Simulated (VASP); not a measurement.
# Rb2NaScF6 (Fm-3m) in VASP: notebook

Runs on Rb2NaScF6. Level: r2SCAN. Tasks: single point.

Everything below comes from runs of VASP 6.6.1. Logs are shortened: lines on timing, memory, paths and dates and some standing lists are left out, and cuts for length are marked.

## Step 1: The cell of the first run

Symmetry: Fm-3m, No. 225, cubic system. The conventional cell has a = 8.749 Å, b = 8.749 Å, c = 8.749 Å, α = 90.00°, β = 90.00°, γ = 90.00°. Within 4.1 Å of Rb (site symmetry -43m) lie 12 F at 3.10 Å and 4 Na at 3.79 Å and 4 Sc at 3.79 Å. Within 3.1 Å of Na (site symmetry m-3m) lie 6 F at 2.33 Å. Within 2.7 Å of Sc (site symmetry m-3m) lie 6 F at 2.04 Å. Within 2.7 Å of F (site symmetry 4mm) lie 1 Sc at 2.04 Å and 1 Na at 2.33 Å.

## Step 2: Single point, r2SCAN

Input file POSCAR:

```
Rb2NaScF6
1.0
    0.0000000000      4.3745320000      4.3745320000
    4.3745320000      0.0000000000      4.3745320000
    4.3745320000      4.3745320000      0.0000000000
Rb Na Sc F
2 1 1 6
Direct
    0.7500000000      0.7500000000      0.7500000000
    0.2500000000      0.2500000000      0.2500000000
    0.5000000000      0.5000000000      0.5000000000
    0.0000000000      0.0000000000      0.0000000000
    0.7667690000      0.2332310000      0.2332310000
    0.2332310000      0.2332310000      0.7667690000
    0.2332310000      0.7667690000      0.7667690000
    0.2332310000      0.7667690000      0.2332310000
    0.7667690000      0.2332310000      0.7667690000
    0.7667690000      0.7667690000      0.2332310000
```

Input file INCAR.step1:

```
ALGO = Normal
EDIFF = 1E-4
ENCUT = 520
GGA = PE
ISMEAR = 0
LASPH = True
LCHARG = False
LREAL = False
LWAVE = True
NBANDS = 50
NELM = 60
PREC = Accurate
SIGMA = 0.1
```

Input file INCAR.step2:

```
ALGO = Normal
EDIFF = 1E-6
ENCUT = 520
ISIF = 2
ISMEAR = 0
ISTART = 1
LASPH = True
LCHARG = False
LMIXTAU = True
LREAL = False
LWAVE = False
METAGGA = R2SCAN
NBANDS = 50
NELM = 60
PREC = Accurate
SIGMA = 0.1
```

Input file KPOINTS:

```
k-points
0
Gamma
  4 4 4
```

Potentials or basis: VASP PAW PBE potentials, release 64 (Rb_sv, Na_pv, Sc_sv, F).

On the command line:

```
> cat potpaw_PBE.64/Rb_sv/POTCAR potpaw_PBE.64/Na_pv/POTCAR potpaw_PBE.64/Sc_sv/POTCAR potpaw_PBE.64/F/POTCAR > POTCAR
> cp INCAR.step1 INCAR
> mpirun -np 1 vasp_std > vasp.out
> cp INCAR.step2 INCAR
> mpirun -np 1 vasp_std > vasp.out
```

OUTCAR:

```text
EDIFF = 1E-6
   ENCUT = 520
   ISIF = 2
   ISMEAR = 0
   ISTART = 1
   LASPH = True
   LREAL = False
   METAGGA = R2SCAN
   NELM = 60
   PREC = Accurate

 ion  position               nearest neighbor table
   1  0.750  0.750  0.750-   7 3.10   9 3.10  10 3.10   5 3.10   8 3.10  10 3.10   5 3.10   6 3.10
                             9 3.10   6 3.10   7 3.10   8 3.10   4 3.79   3 3.79   3 3.79   4 3.79
   2  0.250  0.250  0.250-   5 3.10   9 3.10  10 3.10   7 3.10   8 3.10  10 3.10   6 3.10   7 3.10
                             9 3.10   5 3.10   6 3.10   8 3.10   3 3.79   4 3.79   4 3.79   4 3.79
   3  0.500  0.500  0.500-   5 2.33   6 2.33   7 2.33   8 2.33   9 2.33  10 2.33   2 3.79   2 3.79
                             1 3.79   2 3.79   2 3.79   1 3.79   1 3.79   1 3.79
   4  0.000  0.000  0.000-   5 2.04   6 2.04   7 2.04   8 2.04   9 2.04  10 2.04   1 3.79   1 3.79
                             1 3.79   2 3.79   1 3.79   2 3.79   2 3.79   2 3.79
   5  0.767  0.233  0.233-   4 2.04   3 2.33   2 3.10   1 3.10   1 3.10   2 3.10
   6  0.233  0.233  0.767-   4 2.04   3 2.33   2 3.10   1 3.10   1 3.10   2 3.10
   7  0.233  0.767  0.767-   4 2.04   3 2.33   1 3.10   1 3.10   2 3.10   2 3.10
   8  0.233  0.767  0.233-   4 2.04   3 2.33   2 3.10   1 3.10   1 3.10   2 3.10
   9  0.767  0.233  0.767-   4 2.04   3 2.33   1 3.10   1 3.10   2 3.10   2 3.10
  10  0.767  0.767  0.233-   4 2.04   3 2.33   1 3.10   1 3.10   2 3.10   2 3.10

  LATTYP: Found a face centered cubic cell.
 ALAT       =     8.7490640000

  Lattice vectors:

 A1 = (   0.0000000000,   4.3745320000,   4.3745320000)
 A2 = (   4.3745320000,   0.0000000000,   4.3745320000)
 A3 = (   4.3745320000,   4.3745320000,   0.0000000000)

Analysis of symmetry for initial positions (statically):
=====================================================================
 Subroutine PRICEL returns:
 Original cell was already a primitive cell.

 Routine SETGRP: Setting up the symmetry group for a
 face centered cubic supercell.

 Subroutine GETGRP returns: Found 48 space group operations
 (whereof 48 operations were pure point group operations)
 out of a pool of 48 trial point group operations.

The static configuration has the point symmetry O_h .

Analysis of symmetry for dynamics (positions and initial velocities):
=====================================================================
 Subroutine PRICEL returns:
 Original cell was already a primitive cell.

 Routine SETGRP: Setting up the symmetry group for a
 face centered cubic supercell.

 Subroutine GETGRP returns: Found 48 space group operations
 (whereof 48 operations were pure point group operations)
 out of a pool of 48 trial point group operations.

The dynamic configuration has the point symmetry O_h .

 Subroutine INISYM returns: Found 48 space group operations
 (whereof 48 operations are pure point group operations),
 and found     1 'primitive' translations

----------------------------------------------------------------------------------------

                                     Primitive cell

  volume of cell :     167.4267

  direct lattice vectors                    reciprocal lattice vectors
     0.000000000  4.374532000  4.374532000    -0.114297941  0.114297941  0.114297941
     4.374532000  0.000000000  4.374532000     0.114297941 -0.114297941  0.114297941
     4.374532000  4.374532000  0.000000000     0.114297941  0.114297941 -0.114297941

  length of vectors
     6.186522483  6.186522483  6.186522483     0.197969841  0.197969841  0.197969841

  position of ions in fractional coordinates (direct lattice)
     0.750000000  0.750000000  0.750000000
     0.250000000  0.250000000  0.250000000
     0.500000000  0.500000000  0.500000000
     0.000000000  0.000000000  0.000000000
     0.766769000  0.233231000  0.233231000
     0.233231000  0.233231000  0.766769000
     0.233231000  0.766769000  0.766769000
     0.233231000  0.766769000  0.233231000
     0.766769000  0.233231000  0.766769000
     0.766769000  0.766769000  0.233231000

  ion indices of the primitive-cell ions
   primitive index   ion index
                 1           1
                 2           2
                 3           3
                 4           4
                 5           5
                 6           6
                 7           7
                 8           8
                 9           9
                10          10

----------------------------------------------------------------------------------------

 KPOINTS: k-points

Automatic generation of k-mesh.
 Grid dimensions read from file:
 generate k-points for:    4    4    4

 Generating k-lattice:

  Cartesian coordinates                     Fractional coordinates (reciprocal lattice)
    -0.028574485  0.028574485  0.028574485     0.250000000  0.000000000  0.000000000
     0.028574485 -0.028574485  0.028574485     0.000000000  0.250000000  0.000000000
     0.028574485  0.028574485 -0.028574485     0.000000000  0.000000000  0.250000000

  Length of vectors
     0.049492460  0.049492460  0.049492460

  Shift w.r.t. Gamma in fractional coordinates (k-lattice)
     0.000000000  0.000000000  0.000000000

 Subroutine IBZKPT returns following result:
 ===========================================

 Found      8 irreducible k-points:

 Following reciprocal coordinates:
            Coordinates               Weight
  0.000000  0.000000  0.000000      1.000000
  0.250000  0.000000  0.000000      8.000000
  0.500000  0.000000  0.000000      4.000000
  0.250000  0.250000  0.000000      6.000000
  0.500000  0.250000  0.000000     24.000000
 -0.250000  0.250000  0.000000     12.000000
  0.500000  0.500000  0.000000      3.000000
 -0.250000  0.500000  0.250000      6.000000
   k-points           NKPTS =      8   k-points in BZ     NKDIM =      8   number of bands    NBANDS=     50
   number of dos      NEDOS =    301   number of ions     NIONS =     10
   total plane-waves  NPLWV = 110592
   dimension x,y,z NGX =    48 NGY =   48 NGZ =   48
   dimension x,y,z NGXF=    96 NGYF=   96 NGZF=   96
   ions per type =               2   1   1   6
   NGX,Y,Z   is equivalent  to a cutoff of  12.90, 12.90, 12.90 a.u.
   NGXF,Y,Z  is equivalent  to a cutoff of  25.80, 25.80, 25.80 a.u.
 SYSTEM =  unknown system
   PREC   = accura    normal or accurate (medium, high low for compatibility)
   ISTART =      1    job   : 0-new  1-cont  2-samecut
   ICHARG =      0    charge: 1-file 2-atom 10-const
   ISPIN  =      1    spin polarized calculation?
   LNONCOLLINEAR =      F non collinear calculations
   LSORBIT =      F    spin-orbit coupling
   LASPH  =      T    aspherical Exc in radial PAW
   ENCUT  =  520.0 eV  38.22 Ry    6.18 a.u.  11.50 11.50 11.50*2*pi/ulx,y,z
   NELM   =     60;   NELMIN=  2; NELMDL=  0     # of ELM steps
   EDIFF  = 0.1E-05   stopping-criterion for ELM
   LREAL  =      F    real-space projection
   EDIFFG = 0.1E-04   stopping-criterion for IOM
   NSW    =      0    number of steps for IOM
   IBRION =     -1    ionic relax: 0-MD 1-quasi-New 2-CG
   NFREE  =      0    steps in history (QN), initial steepest desc. (CG)
   ISIF   =      2    stress and relaxation
   ISYM   =      2    0-nonsym 1-usesym 2-fastsym
   POTIM  = 0.5000    time-step for ionic-motion
   TEBEG  =    0.0;   TEEND  =   0.0 temperature during run
   PSTRESS=    0.0 pullay stress
   NELECT =      78.0000    total number of electrons
   NUPDOWN=      -1.0000    fix difference up-down
   EMIN   =  10.00;   EMAX   =-10.00  energy-range for DOS
   EFERMI =   0.00;   METHOD = LEGACY
   ISMEAR =     0;   SIGMA  =   0.10  broadening in eV -4-tet -1-fermi 0-gaus
   EFERMI_NEDOS =   21; number of points for ismear=-14 and -15
   IALGO  =     38    algorithm
   IMIX   =      4    mixing-type and parameters
     AMIX     =   0.40;   BMIX     =  1.00
     AMIX_MAG =   1.60;   BMIX_MAG =  1.00
  volume/ion in A,a.u.               =      16.74       112.99
  Fermi-wavevector in a.u.,A,eV,Ry     =   1.269107  2.398264 21.913973  1.610632
  Thomas-Fermi vector in A             =   2.402166
   LORBIT       =      0    0 simple, 1 ext, 2 COOP (PROOUT), +10 PAW based schemes
   METAGGA = R2SCAN    functional components
   LHFCALC =     F    Hartree Fock is set to
   AEXX    =    0.0000 exact exchange contribution
   IVDW    =     0    specifies the selected vdW correction
   LEPSILON=     F    determine dielectric tensor
   LRPA    =     F    only Hartree local field effects (RPA)
 non-spin polarized calculation
 Gauss-broadening in eV      SIGMA  =   0.10
  energy-cutoff  :      520.00
  volume of cell :      167.43
 maximum number of plane-waves:      4573
 NGX is ok and might be reduce to    48
   NGX = 23   NGY = 23   NGZ = 23

 number of electron      78.0000011 magnetization

 Free energy of the ion-electron system (eV)
  ---------------------------------------------------
  ext. energy  EPLUGINS =         0.00000000
  ---------------------------------------------------
  free energy    TOTEN  =       -97.16549687 eV

  energy without entropy =      -97.16549687  energy(sigma->0) =      -97.16549687

 E-fermi :  -2.6712     XC(G=0):  -9.3311

 val. band max:       -3.1106300263   @ k =   0.0000   0.0000   0.0000
 cond. band min:       4.5225508757   @ k =   0.0000   0.0000   0.0000
 fundamental gap:      7.6331809020
 Fermi energy:        -2.6711820159

 k-point     1 :       0.0000    0.0000    0.0000
  band No.  band energies     occupation
      1     -50.6492      2.00000
      2     -28.5689      2.00000
      3     -28.5689      2.00000
      4     -28.5689      2.00000
      5     -26.3125      2.00000
      6     -26.2551      2.00000
[... 42 lines left out ...]
     49       7.7080      0.00000
     50       7.7080      0.00000
[... 369 lines left out ...]
     49       8.4945      0.00000
     50       8.4946      0.00000

------------------------ aborting loop because EDIFF is reached ----------------------------------------

  FORCE on cell =-STRESS in cart. coord.  units (eV):
  Direction    XX          YY          ZZ          XY          YZ          ZX
  --------------------------------------------------------------------------------------
  -------------------------------------------------------------------------------------
  Total       -2.7221581     -2.7221581     -2.7221581      0.0000000     -0.0000000      0.0000000
  in kB      -26.0494852    -26.0494852    -26.0494852      0.0000000     -0.0000000      0.0000000
  external PRESSURE =     -26.0494852 kB  Pullay stress =       0.0000000 kB

 VOLUME and BASIS-vectors are now :
 -----------------------------------------------------------------------------
  energy-cutoff  :      520.00
  volume of cell :      167.43
      direct lattice vectors                 reciprocal lattice vectors
     0.000000000  4.374532000  4.374532000    -0.114297941  0.114297941  0.114297941
     4.374532000  0.000000000  4.374532000     0.114297941 -0.114297941  0.114297941
     4.374532000  4.374532000  0.000000000     0.114297941  0.114297941 -0.114297941

 POSITION                                       TOTAL-FORCE (eV/Angst)
 -----------------------------------------------------------------------------------
      6.56180      6.56180      6.56180        -0.000000     -0.000000      0.000000
      2.18727      2.18727      2.18727        -0.000000     -0.000000     -0.000000
      4.37453      4.37453      4.37453        -0.000000     -0.000000      0.000000
      0.00000      0.00000      0.00000        -0.000000     -0.000000      0.000000
      2.04055      4.37453      4.37453        -0.043020     -0.000000      0.000000
      4.37453      4.37453      2.04055        -0.000000     -0.000000     -0.043020
      6.70851      4.37453      4.37453         0.043020     -0.000000      0.000000
      4.37453      2.04055      4.37453        -0.000000     -0.043020      0.000000
      4.37453      6.70851      4.37453        -0.000000      0.043020      0.000000
      4.37453      4.37453      6.70851        -0.000000     -0.000000      0.043020
 -----------------------------------------------------------------------------------
    total drift:                                0.000000     -0.000000     -0.000000

  FREE ENERGIE OF THE ION-ELECTRON SYSTEM (eV)
  ---------------------------------------------------
  free  energy   TOTEN  =       -97.1654968668 eV

  energy  without entropy=      -97.1654968668  energy(sigma->0) =      -97.16549687
```

It took 4 min on 1 thread of Intel Xeon Platinum 8375C at 2.90GHz (Ice Lake), shared host; peak memory 0.4 GiB.

Results:

```yaml
Free_energy: -97.1655 eV
Pressure: -2.6 GPa
Largest_force: 0.043 eV/Å
Band_gap_on_the_k_mesh: 7.63 eV, direct
```

Forces on the atoms (eV/Å):
```
Rb   0.000  0.000  0.000
Rb   0.000  0.000  0.000
Na   0.000  0.000  0.000
Sc   0.000  0.000  0.000
F   -0.043  0.000  0.000
F    0.000  0.000 -0.043
F    0.043  0.000  0.000
F    0.000 -0.043  0.000
F    0.000  0.043  0.000
F    0.000  0.000  0.043
```

Caveat: the PAW data sets were made with another functional, which shifts forces and pressure a little. r2SCAN opens gaps a little over a GGA but as a rule still falls short of measured ones.

## Step 3: Single point, r2SCAN

This run uses another cell than the first one, of 15.74 Å³/atom, 0.940 times its volume.

Input file POSCAR:

```
Rb2NaScF6
1.0
    0.0000000000      4.2850201995      4.2850201995
    4.2850201995      0.0000000000      4.2850201995
    4.2850201995      4.2850201995      0.0000000000
Rb Na Sc F
2 1 1 6
Direct
    0.7500000000      0.7500000000      0.7500000000
    0.2500000000      0.2500000000      0.2500000000
    0.5000000000      0.5000000000      0.5000000000
    0.0000000000      0.0000000000      0.0000000000
    0.7647059972      0.2352940028      0.2352940028
    0.2352940028      0.2352940028      0.7647059972
    0.2352940028      0.7647059972      0.7647059972
    0.2352940028      0.7647059972      0.2352940028
    0.7647059972      0.2352940028      0.7647059972
    0.7647059972      0.7647059972      0.2352940028
```

Input file INCAR.step1:

```
SYSTEM = Rb2NaScF6
PREC = Accurate
ENCUT = 520
ISMEAR = 0
SIGMA = 0.02
LREAL = .FALSE.
LASPH = .TRUE.
NELM = 100
NBANDS = 50
GGA = PE
ALGO = Normal
EDIFF = 1E-4
LWAVE = .TRUE.
LCHARG = .FALSE.
```

Input file INCAR.step2:

```
SYSTEM = Rb2NaScF6
PREC = Accurate
ENCUT = 520
EDIFF = 1E-6
ISMEAR = 0
SIGMA = 0.02
LREAL = .FALSE.
LASPH = .TRUE.
NELM = 100
ALGO = Normal
ISIF = 2
LWAVE = .FALSE.
LCHARG = .TRUE.
METAGGA = R2SCAN
LMIXTAU = .TRUE.
LELF = .TRUE.
LVHAR = .TRUE.
NBANDS = 50
ISTART = 1
```

Input file KPOINTS:

```
regular mesh
0
G
  6 6 6
  0 0 0
```

Potentials or basis: VASP PAW PBE potentials, release 64 (Rb_sv, Na_pv, Sc_sv, F).

On the command line:

```
> cat potpaw_PBE.64/Rb_sv/POTCAR potpaw_PBE.64/Na_pv/POTCAR potpaw_PBE.64/Sc_sv/POTCAR potpaw_PBE.64/F/POTCAR > POTCAR
> cp INCAR.step1 INCAR
> mpirun -np 1 vasp_std > vasp.out
> cp INCAR.step2 INCAR
> mpirun -np 1 vasp_std > vasp.out
```

Run time: 7.1 min. Hardware: 1 thread of Intel Xeon Platinum 8375C at 2.90GHz (Ice Lake), shared host; peak memory 0.43 GiB.

Results (log left out):

```
Free energy            : -97.2346 eV
Pressure               : 0.3 GPa
Largest force          : 0.140 eV/Å
Band gap on the k mesh : 7.84 eV, direct
```

Forces on the atoms (eV/Å):
```
Rb   0.000  0.000  0.000
Rb   0.000  0.000  0.000
Na   0.000  0.000  0.000
Sc   0.000  0.000  0.000
F    0.140  0.000  0.000
F    0.000  0.000  0.140
F   -0.140  0.000  0.000
F    0.000  0.140  0.000
F    0.000 -0.140  0.000
F    0.000  0.000 -0.140
```

Levels at points of the mesh, in eV from the valence-band top:
| k point | band 37 | band 38 | band 39 | band 40 | band 41 | band 42 |
| --- | --- | --- | --- | --- | --- | --- |
| (0.00, 0.00, 0.00) | 0.00 | 0.00 | 0.00 | 7.84 | 7.84 | 7.84 |
| (0.50, 0.00, 0.00) | -0.20 | -0.20 | -0.15 | 7.92 | 7.92 | 7.93 |
| (0.50, 0.50, 0.00) | -0.34 | -0.34 | -0.01 | 7.90 | 7.99 | 7.99 |

Caveat: the PAW data sets were made with another functional, which shifts forces and pressure a little. A k mesh can miss the band edges.
